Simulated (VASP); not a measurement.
The system is HfTe3.

```
CELL_PARAMETERS angstrom
5.94675 0.00000 0.00000
0.00000 3.98451 0.00000
-1.41911 0.00000 10.32160
ATOMIC_POSITIONS crystal
Hf 0.28725 0.75000 0.15903
Hf 0.71275 0.25000 0.84097
Te 0.43865 0.75000 0.67997
Te 0.56135 0.25000 0.32003
Te 0.76262 0.75000 0.04953
Te 0.23738 0.25000 0.95047
Te 0.90236 0.75000 0.67333
Te 0.09764 0.25000 0.32667
```

The cell is a database's computed one.

```yaml
Program: VASP 6.6.1
Task: relaxation of cell and atoms
Functional: PBEsol
Potentials_or_basis: VASP PAW PBE potentials, release 64 (Hf_pv, Te)
Cutoff: 600 eV
k_mesh: 6 × 10 × 4
Occupations: methfessel-paxton, width 0.1 eV
Spin: no spin polarisation
```

At the start: pressure -2.3 GPa; volume 30.57 Å³/atom.

Where does the relaxation end?

Over 32 steps the energy falls by 31.1 meV/atom and the volume is 27.91 Å³/atom (-8.7 %); space group P2_1/m (No. 11, to 0.05 Å).

Step by step:
```csv
step,energy change (eV),largest force (eV/Å),pressure (GPa),volume (Å³)
1,0.0000,0.4409,-2.26,244.57
2,-0.1106,0.7384,1.57,229.63
3,-0.1181,0.6607,0.74,232.47
4,-0.1932,0.2293,0.30,230.44
5,-0.1958,0.1885,0.23,230.01
6,-0.2152,0.1064,-0.29,231.02
7,-0.2152,0.1067,-0.30,231.02
8,-0.2185,0.1309,0.17,229.39
9,-0.2185,0.1335,0.19,229.28
10,-0.2216,0.1235,0.17,229.01
11,-0.2282,0.0989,0.11,228.22
12,-0.2296,0.2285,0.01,226.62
13,-0.2310,0.1578,0.05,227.29
14,-0.2353,0.1277,-0.08,227.09
15,-0.2393,0.0659,-0.36,226.65
16,-0.2430,0.0676,-0.08,225.15
17,-0.2442,0.0786,0.17,223.92
18,-0.2468,0.0512,0.04,223.65
19,-0.2472,0.0404,-0.04,223.49
20,-0.2479,0.0276,0.01,223.22
21,-0.2480,0.0210,0.03,223.07
22,-0.2480,0.0207,0.04,223.04
23,-0.2482,0.0276,-0.02,223.19
24,-0.2482,0.0350,-0.08,223.34
25,-0.2483,0.0307,-0.05,223.28
26,-0.2484,0.0267,0.02,223.07
27,-0.2485,0.0205,0.02,223.08
28,-0.2486,0.0125,0.00,223.11
29,-0.2487,0.0118,0.01,223.11
30,-0.2487,0.0123,0.02,223.12
31,-0.2488,0.0106,-0.01,223.24
32,-0.2488,0.0098,-0.02,223.28
```

Final structure:
```
Hf Te
1.0
     5.86002    0.00000    0.01004
     0.00000    3.82789    0.00000
    -1.38102    0.00000    9.95173
Hf Te
2 6
Cartesian
  1.4637 2.8709 1.6779
  3.0153 0.9570 8.2838
  1.5665 2.8709 6.6481
  2.9125 0.9570 3.3136
  4.4022 2.8709 0.5451
  0.0768 0.9570 9.4167
  4.4393 2.8709 6.6020
  0.0397 0.9570 3.3598
```

Caveat: the PAW data sets were made with another functional, which shifts forces and pressure a little; this functional lacks dispersion, which binds the layers, so the pressure and a relaxed spacing across them are unreliable.

The PBEsol cell relaxation behind this (8 atoms in its input) took 48 min on 4 MPI ranks of Intel Xeon Platinum 8488C (Sapphire Rapids). Launch command: `mpirun -np 4 vasp_std > vasp.out`. The host was shared with other jobs, which can slow a run.
